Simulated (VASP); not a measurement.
# ZnPt (P4/mmm) in VASP: vibrations by perturbation theory with PBEsol

Aim: the vibrations by perturbation theory of ZnPt with PBEsol.

Everything below comes from runs of VASP 6.6.1. Logs are shortened: lines on timing, memory, paths and dates and some standing lists are left out, and cuts for length are marked.

## Step 1: The cell of the first run

Symmetry: P4/mmm, No. 123, tetragonal system. Conventional cell: a = 2.837 Å, b = 2.837 Å, c = 3.468 Å, α = 90.00°, β = 90.00°, γ = 90.00°. Zn (site symmetry 4/mmm) has 8 Pt at 2.65 Å and 6 Zn at 2.84 to 3.47 Å within 3.5 Å. Pt (site symmetry 4/mmm) has 8 Zn at 2.65 Å and 6 Pt at 2.84 to 3.47 Å within 3.5 Å.

## Step 2: Vibrations by perturbation theory, PBEsol

Input file INCAR:

```
SYSTEM = ZnPt
PREC = Accurate ; ENCUT = 520
EDIFF = 1E-8 ; ISMEAR = 1
SIGMA = 0.2 ; LREAL = .FALSE.
LASPH = .TRUE. ; NELM = 100
ALGO = Normal ; ISIF = 2
LWAVE = .FALSE. ; LCHARG = .FALSE.
GGA = PS ; IBRION = 8
NSW = 1
```

Input file KPOINTS:

```
Automatic mesh
0
G
  12 12 10
  0 0 0
```

Input file POSCAR:

```
ZnPt
1.0
    2.8366222366      0.0000000000      0.0000000000
    0.0000000000      2.8366222366      0.0000000000
    0.0000000000      0.0000000000      3.4678566213
Zn Pt
1 1
Direct
    0.5000000000      0.5000000000      0.5000000000
    0.0000000000      0.0000000000      0.0000000000
```

Potentials or basis: VASP PAW PBE potentials, release 64 (Zn, Pt).

The run is started by

```bash
$ cat potpaw_PBE.64/Zn/POTCAR potpaw_PBE.64/Pt/POTCAR > POTCAR
$ mpirun -np 1 vasp_std > vasp.out
```

OUTCAR:

```text
SYSTEM = ZnPt
   PREC = Accurate
   ENCUT = 520
   EDIFF = 1E-8
   ISMEAR = 1
   LREAL = .FALSE.
   LASPH = .TRUE.
   NELM = 100
   ISIF = 2
   GGA = PS
   IBRION = 8
   NSW = 1

 ion  position               nearest neighbor table
   1  0.500  0.500  0.500-   2 2.65   2 2.65   2 2.65   2 2.65   2 2.65   2 2.65   2 2.65   2 2.65

   2  0.000  0.000  0.000-   1 2.65   1 2.65   1 2.65   1 2.65   1 2.65   1 2.65   1 2.65   1 2.65

  LATTYP: Found a simple tetragonal cell.
 ALAT       =     2.8366222366
 C/A-ratio  =     1.2225302956

  Lattice vectors:

 A1 = (   2.8366222366,   0.0000000000,   0.0000000000)
 A2 = (   0.0000000000,   2.8366222366,   0.0000000000)
 A3 = (   0.0000000000,   0.0000000000,   3.4678566213)

Analysis of symmetry for initial positions (statically):
=====================================================================
 Subroutine PRICEL returns:
 Original cell was already a primitive cell.

 Routine SETGRP: Setting up the symmetry group for a
 simple tetragonal supercell.

 Subroutine GETGRP returns: Found 16 space group operations
 (whereof 16 operations were pure point group operations)
 out of a pool of 16 trial point group operations.

The static configuration has the point symmetry D_4h.

Analysis of symmetry for dynamics (positions and initial velocities):
=====================================================================
 Subroutine PRICEL returns:
 Original cell was already a primitive cell.

 Routine SETGRP: Setting up the symmetry group for a
 simple tetragonal supercell.

 Subroutine GETGRP returns: Found 16 space group operations
 (whereof 16 operations were pure point group operations)
 out of a pool of 16 trial point group operations.

The dynamic configuration has the point symmetry D_4h.

 Subroutine INISYM returns: Found 16 space group operations
 (whereof 16 operations are pure point group operations),
 and found     1 'primitive' translations

----------------------------------------------------------------------------------------

                                     Primitive cell

  volume of cell :      27.9039

  direct lattice vectors                    reciprocal lattice vectors
     2.836622237  0.000000000  0.000000000     0.352531961  0.000000000  0.000000000
     0.000000000  2.836622237  0.000000000     0.000000000  0.352531961  0.000000000
     0.000000000  0.000000000  3.467856621     0.000000000  0.000000000  0.288362556

  length of vectors
     2.836622237  2.836622237  3.467856621     0.352531961  0.352531961  0.288362556

  position of ions in fractional coordinates (direct lattice)
     0.500000000  0.500000000  0.500000000
     0.000000000  0.000000000  0.000000000

  ion indices of the primitive-cell ions
   primitive index   ion index
                 1           1
                 2           2

----------------------------------------------------------------------------------------

 KPOINTS: Automatic mesh

Automatic generation of k-mesh.
 Grid dimensions read from file:
 generate k-points for:   12   12   10

 Generating k-lattice:

  Cartesian coordinates                     Fractional coordinates (reciprocal lattice)
     0.029377663  0.000000000  0.000000000     0.083333333  0.000000000  0.000000000
     0.000000000  0.029377663  0.000000000     0.000000000  0.083333333  0.000000000
     0.000000000  0.000000000  0.028836256     0.000000000  0.000000000  0.100000000

  Length of vectors
     0.029377663  0.029377663  0.028836256

[... 86 lines left out ...]
  energy-cutoff  :      520.00
  volume of cell :       27.90
 maximum number of plane-waves:       773
 NGX is ok and might be reduce to    24
   NGX = 11   NGY = 11   NGZ = 13

--------------------------------------- Ionic step        1  -------------------------------------------

 number of electron      22.0000018 magnetization

 Free energy of the ion-electron system (eV)
  ---------------------------------------------------
  ext. energy  EPLUGINS =         0.00000000
  ---------------------------------------------------
  free energy    TOTEN  =        -9.67522624 eV

  energy without entropy =       -9.67627230  energy(sigma->0) =       -9.67557493

 E-fermi :   7.6360     XC(G=0): -13.1525

 val. band max:        7.5776773763   @ k =   0.4167   0.1667   0.5000
 cond. band min:       7.6815697658   @ k =   0.2500   0.2500   0.5000
 fundamental gap:      0.1038923895
 Fermi energy:         7.6359540182

 k-point     1 :       0.0000    0.0000    0.0000
  band No.  band energies     occupation
      1      -3.0747      2.00000
      2      -0.2336      2.00000
      3      -0.1638      2.00000
      4       0.6554      2.00000
      5       0.6554      2.00000
      6       0.9058      2.00000
      7       2.8978      2.00000
      8       3.5594      2.00000
      9       6.0998      2.00000
     10       6.0998      2.00000
     11       6.6827      2.00000
     12      10.0732     -0.00000
     13      16.0675      0.00000
     14      16.0675      0.00000
[... 401 lines left out ...]
      2       0.0005      2.00000
      3       0.0959      2.00000
      4       0.1978      2.00000
      5       0.9429      2.00000
      6       2.3126      2.00000
      7       3.8550      2.00000
      8       4.5947      2.00000
      9       5.2035      2.00000
     10       5.2683      2.00000
     11       6.0933      2.00000
     12       9.2635     -0.00000
     13      13.5251      0.00000
     14      16.2657      0.00000
     15      17.3436      0.00000

 [... further k-points ...]

------------------------ aborting loop because EDIFF is reached ----------------------------------------

  FORCE on cell =-STRESS in cart. coord.  units (eV):
  Direction    XX          YY          ZZ          XY          YZ          ZX
  --------------------------------------------------------------------------------------
  -------------------------------------------------------------------------------------
  Total        0.0671955      0.0671955      0.1275736      0.0000000     -0.0000000      0.0000000
  in kB        3.8582172      3.8582172      7.3249932      0.0000000     -0.0000000      0.0000000
  external PRESSURE =       5.0138092 kB  Pullay stress =       0.0000000 kB

 VOLUME and BASIS-vectors are now :
 -----------------------------------------------------------------------------
  energy-cutoff  :      520.00
  volume of cell :       27.90
      direct lattice vectors                 reciprocal lattice vectors
     2.836622237  0.000000000  0.000000000     0.352531961  0.000000000  0.000000000
     0.000000000  2.836622237  0.000000000     0.000000000  0.352531961  0.000000000
     0.000000000  0.000000000  3.467856621     0.000000000  0.000000000  0.288362556

 POSITION                                       TOTAL-FORCE (eV/Angst)
 -----------------------------------------------------------------------------------
      1.41831      1.41831      1.73393         0.000000      0.000000      0.000000
      0.00000      0.00000      0.00000         0.000000      0.000000      0.000000
 -----------------------------------------------------------------------------------
    total drift:                                0.000000      0.000000     -0.000000

  FREE ENERGIE OF THE ION-ELECTRON SYSTEM (eV)
  ---------------------------------------------------
  free  energy   TOTEN  =        -9.6752262387 eV

  energy  without entropy=       -9.6762723048  energy(sigma->0) =       -9.67557493

[... ionic steps 2 to 3 ...]

--------------------------------------- Ionic step        4  -------------------------------------------

------------------------ aborting loop because EDIFF is reached ----------------------------------------
[... 11 lines left out ...]
[... ionic steps 8 to 8 ...]

--------------------------------------- Ionic step        9  -------------------------------------------

 Free energy of the ion-electron system (eV)
  ---------------------------------------------------
  ---------------------------------------------------
  free energy    TOTEN  =        -0.26011499 eV

  energy without entropy =       -0.26011499

------------------------ aborting loop because EDIFF is reached ----------------------------------------

 INTERNAL STRAIN TENSOR  FOR ION    2  DIRECTION 3   (eV/Angst):
 -----------------------------------------------------------------------------
    -0.00335  0.00000  0.00000
     0.00000 -0.00335  0.00000
     0.00000 -0.00000  0.02578

 INTERNAL STRAIN TENSOR FOR ION    2 for displacements in x,y,z  (eV/Angst):
          X           Y           Z          XY          YZ          ZX
  --------------------------------------------------------------------------------
  x     0.00000     0.00000     0.00000     0.00000     0.00000     0.00000
  y     0.00000     0.00000     0.00000     0.00000     0.00000     0.00000
  z     0.00000     0.00000     0.00000     0.00000     0.00000     0.00000

 SECOND DERIVATIVES (NOT SYMMETRIZED)
 ------------------------------------
               1X          1Y          1Z          2X          2Y          2Z
  1X    -4.790124    0.000000    0.000000    4.790124    0.000000    0.000000
  1Y     0.000000   -4.790124    0.000000    0.000000    4.790124    0.000000
  1Z     0.000000    0.000000   -7.808216   -0.000000   -0.000000    7.808216
  2X     4.749187    0.000000    0.000000   -4.749187    0.000000    0.000000
  2Y     0.000000    4.749187    0.000000    0.000000   -4.749187    0.000000
  2Z     0.000000   -0.000000    7.750763   -0.000000    0.000000   -7.750763

 Eigenvectors and eigenvalues of the dynamical matrix
 ----------------------------------------------------

   1 f  =    6.236523 THz    39.185229 2PiTHz  208.028013 cm-1    25.792175 meV
             X         Y         Z           dx          dy          dz
      1.418311  1.418311  1.733928     0.000000   -0.000000   -0.866221
      0.000000  0.000000  0.000000    -0.000000    0.000000    0.499661
[... 21 lines left out ...]
   6 f/i=    0.009967 THz     0.062627 2PiTHz    0.332478 cm-1     0.041222 meV
             X         Y         Z           dx          dy          dz
      1.418311  1.418311  1.733928    -0.000000    0.000000    0.499661
      0.000000  0.000000  0.000000    -0.000000    0.000000    0.866221

--------------------------------------------------------------------------------------------------------

 ELASTIC MODULI CONTR FROM IONIC RELAXATION (kBar)
 Direction    XX          YY          ZZ          XY          YZ          ZX
 --------------------------------------------------------------------------------
 XX           0.0000      0.0000      0.0000      0.0000      0.0000      0.0000
 YY           0.0000      0.0000      0.0000      0.0000      0.0000      0.0000
 ZZ           0.0000      0.0000      0.0000      0.0000      0.0000      0.0000
 XY           0.0000      0.0000      0.0000      0.0000      0.0000      0.0000
 YZ           0.0000      0.0000      0.0000      0.0000      0.0000      0.0000
 ZX           0.0000      0.0000      0.0000      0.0000      0.0000      0.0000
 --------------------------------------------------------------------------------
```

Run time: 3.9 min. Hardware: 1 thread of Intel Xeon 8481C, shared host; peak memory 0.52 GiB.

Results:

| Property | Result |
| --- | --- |
| Highest phonon frequency at Γ | 208 cm⁻¹ |

Phonon frequencies in cm⁻¹ (negative: imaginary):
| q point | frequencies |
| --- | --- |
| (0.000, 0.000, 0.000) | 0 0 0 163 163 208 |

Caveat: the PAW data sets were made with another functional, which shifts forces and pressure a little; spin-orbit coupling is left out, which moves the levels of the heavy elements.
